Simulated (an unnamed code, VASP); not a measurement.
# AlAs: VASP beside the unnamed code, part 2 of 2

Wanted: the spread between two codes on one cell, functional and k mesh. The cell is taken from a series of VASP runs on this material, whose earlier steps may have relaxed, scaled or displaced it; both programs get it as it stands.

VASP 6.6.1 and the unnamed code.

So far: Set-up; the unnamed code: relaxation of cell and atoms, LDA; VASP: relaxation of cell and atoms, LDA.

**4. Side by side**

Known differences besides the potentials themselves: the two LDA forms differ slightly; both relaxations stop at a tolerance, which leaves soft axes loose, and VASP keeps its plane-wave basis; the data sets hold 18 valence electrons in the unnamed code (default PAW (the set named soft_2) files) and 8 in VASP; the cutoff is 420 eV in the unnamed code and 450 eV in VASP; VASP's log shows a relativistic correction to its local exchange, the unnamed code's none; the unnamed code adds a Pulay correction to the stress that steers its cell, VASP none. Total energies have different zeros and are not compared.

The two programs side by side:

```tsv
quantity	unnamed code	VASP	difference
volume (Å³)	44.59	44.79	-0.45 %
edge a after relaxation, in the typed setting (Å)	3.980	3.986	-0.15 %
```

The walks stopped with 0.00 GPa left in the unnamed code and 0.00 GPa in VASP; each walk ends within a tolerance, so the volume difference is uncertain by about these residues over the bulk modulus, most in soft cells.

**5. VASP: relaxation of cell and atoms, PBE**

The relaxed volume is the usual yardstick between codes: its relative difference is about their pressure difference at one cell divided by the bulk modulus. The cell compared in this pair holds 47.10 Å³, against 45.35 Å³ for the pair before.

INCAR

```
SYSTEM = AlAs
PREC = Accurate
ENCUT = 450
EDIFF = 1E-07
NELM = 100
ISMEAR = 0
SIGMA = 0.03
LREAL = .FALSE.
ALGO = Normal
GGA = PE
NBANDS = 10
LORBIT = 11
LWAVE = .FALSE.
LCHARG = .FALSE.
KPAR = 2
IBRION = 2
NSW = 50
ISIF = 3
EDIFFG = -0.002
```

POSCAR

```
AlAs
1.0
    0.0000000000      2.8662831272      2.8662831272
    2.8662831272      0.0000000000      2.8662831272
    2.8662831272      2.8662831272      0.0000000000
As Al
1 1
Direct
    0.7500000000      0.7500000000      0.7500000000
    0.0000000000      0.0000000000      0.0000000000
```

KPOINTS

```
Automatic mesh
0
Gamma
10 10 10
0 0 0
```

Potentials, in the order of the species: As and Al (PBE family, release 64).

Started as:

```
> mpirun -np 2 vasp_std
```

Numbers of over 12 decimals in the logs are rounded to 6 here.

Log:

```text
[banner, memory and clock lines left out]
running    2 mpi-ranks, on    1 nodes
[...]
LDA part: xc-table for (Slater+PW92), standard interpolation
 POSCAR, INCAR and KPOINTS ok, starting setup
[...]
entering main loop
       N       E                     dE             d eps       ncg     rms          rms(c)
DAV:   1     0.123242748383E+02    0.12324E+02   -0.28140E+03   948   0.528E+02
DAV:   2    -0.877334503758E+01   -0.21098E+02   -0.19738E+02  1284   0.836E+01
DAV:   3    -0.959683438838E+01   -0.82349E+00   -0.82268E+00  1144   0.175E+01
DAV:   4    -0.960301740675E+01   -0.61830E-02   -0.61821E-02  1122   0.184E+00
[...]
DAV:  12    -0.938837969815E+01   -0.69568E-08   -0.15240E-06  1048   0.717E-03    0.287E-03
DAV:  13    -0.938837982514E+01   -0.12699E-06   -0.69536E-07  1034   0.375E-03    0.143E-03
DAV:  14    -0.938837981351E+01    0.11628E-07   -0.29807E-08   532   0.966E-04
   1 F= -.93883798E+01 E0= -.93883798E+01  d E =-.938838E+01
[...]
reached required accuracy - stopping structural energy minimisation
```

OUTCAR, selected parts (step 5):

```text
  Total        0.0018691      0.0018691      0.0018691     -0.0000000      0.0000000      0.0000000
  in kB        0.0635859      0.0635859      0.0635859     -0.0000000      0.0000000      0.0000000
  external PRESSURE =       0.0635859 kB  Pullay stress =       0.0000000 kB

 POSITION                                       TOTAL-FORCE (eV/Angst)
 -----------------------------------------------------------------------------------
      4.29942      4.29942      4.29942        -0.000000     -0.000000     -0.000000
      0.00000      0.00000      0.00000         0.000000      0.000000      0.000000
 -----------------------------------------------------------------------------------
    total drift:                                0.000000      0.000000      0.000000

  FREE ENERGIE OF THE ION-ELECTRON SYSTEM (eV)
  ---------------------------------------------------
  free  energy   TOTEN  =        -9.3883798135 eV

  energy  without entropy=       -9.3883798135  energy(sigma->0) =       -9.38837981

[... 2 parts as in an earlier step ...]

[... 2 further parts left out ...]
[key lines of the parts left out:]
E-fermi :   3.7468
```

**6. The unnamed code: relaxation of cell and atoms, PBE**

The same cell, functional, mesh and smearing now go to the unnamed code, which takes its cutoff from its data sets.

The cell is taken from a series of VASP runs on this material, whose earlier steps may have relaxed, scaled or displaced it; both programs get it as it stands.

input.yaml

```yaml
crystal:
  lattice:
    - [0.0, 2.8662831272, 2.8662831272]
    - [2.8662831272, 0.0, 2.8662831272]
    - [2.8662831272, 2.8662831272, 0.0]
  atoms:
    - { symbol: As, position: [0.75, 0.75, 0.75] }
    - { symbol: Al, position: [0.0, 0.0, 0.0] }
hamiltonian:
  xc: pbe
  pseudopotentials: { kind: paw }
kpoints:
  mp_grid: { grid: [10, 10, 10] }
scf:
  occupations: { method: gaussian, width: 0.03 }
relax:
  f_tol: 0.01
  max_steps: 60
  cell: { stress_tol: 0.05 }
output:
  forces: true
  stress: true
```

Started as:

```
> dft run input.yaml --threads 4 --pin off --max-ram 9216MiB --backend cpu --events-out ev --progress --plain --runs-dir out
```

Log:

```text
[...]
Crystal: 2 atoms, lattice volume = 47.096 Å³
Basis set: ecut = 420 eV, 941 PW (Γ), exchange–correlation on 60×60×60 points (8 copies of the dense FFT grid, shifted against one another)
Bands: 13, of which v1, the nominal top of the filled ones, is band 9 counted from 1 (8 counted from 0)
Symmetry: 24 space group operations
[...]
k-points: 47 of 1000 (time reversal used)
[...]
0.000000      -0.014271       0.000000
        0.000000       0.000000      -0.014271
  P = ⅓ Tr σ = -0.0143 GPa (-0.143 kbar)
--- Relaxed structure (2 steps of the walk, 2 accepted, 1 SCFs on fresh bases) ---
[...]
cell:  # Å, volume = 47.0060 Å³
    - [0.0, 2.864448, 2.864448]
    - [2.864448, 0, 2.864448]
    - [2.864448, 2.864448, 0]
  atoms:
    - { symbol: As, position: [0.75, 0.75, 0.75] }
    - { symbol: Al, position: [0, 0, 0] }
[key lines of the parts left out:]
SCF converged after 5 iterations
Free energy (F): -5394.615832 eV
Fermi energy:    6.732454 eV
```

Elapsed: 2 s, on 4 threads of Arm Neoverse V1, shared host; peak memory 0.35 GiB; 7 s of CPU time.

**7. Side by side**

What differs besides the data sets and the points named for the pairs above, as far as they apply: VASP leaves aspherical gradient terms in its spheres out (LASPH is not set), the unnamed code keeps them. Total energies have different zeros and are not compared.

Both answers:

```tsv
quantity	unnamed code	VASP	difference
volume (Å³)	47.01	47.10	-0.19 %
edge a after relaxation, in the typed setting (Å)	4.051	4.053	-0.06 %
```

The walks stopped with -0.01 GPa left in the unnamed code and 0.01 GPa in VASP; each walk ends within a tolerance, so the volume difference is uncertain by about these residues over the bulk modulus, most in soft cells.

**8. Outcome**

| Quantity | Value |
| --- | --- |
| difference in volume (relaxation of cell and atoms, LDA) | -0.45 % |
| difference in volume (relaxation of cell and atoms, PBE) | -0.19 % |

The difference in volume is -0.45 % (relaxation of cell and atoms, LDA), within the 1.2 % picked in this series as the mark of a large difference, as far as the stopping tolerances let one tell. How closely two codes agree says nothing of how well the functional describes the real material.

[Lines on the potential files, build, host, timing and source positions are cut from VASP's logs without a mark.]

[Logs are printed without paths, hosts, clocks, repeated set-up lines and the standing remarks that a program may print on its own settings, such as how far it seeks lower states.]

[Hosts, paths, dates, database ids (printed as entryN), source tags and the programs' standing remarks are cut or masked in the printed files.]
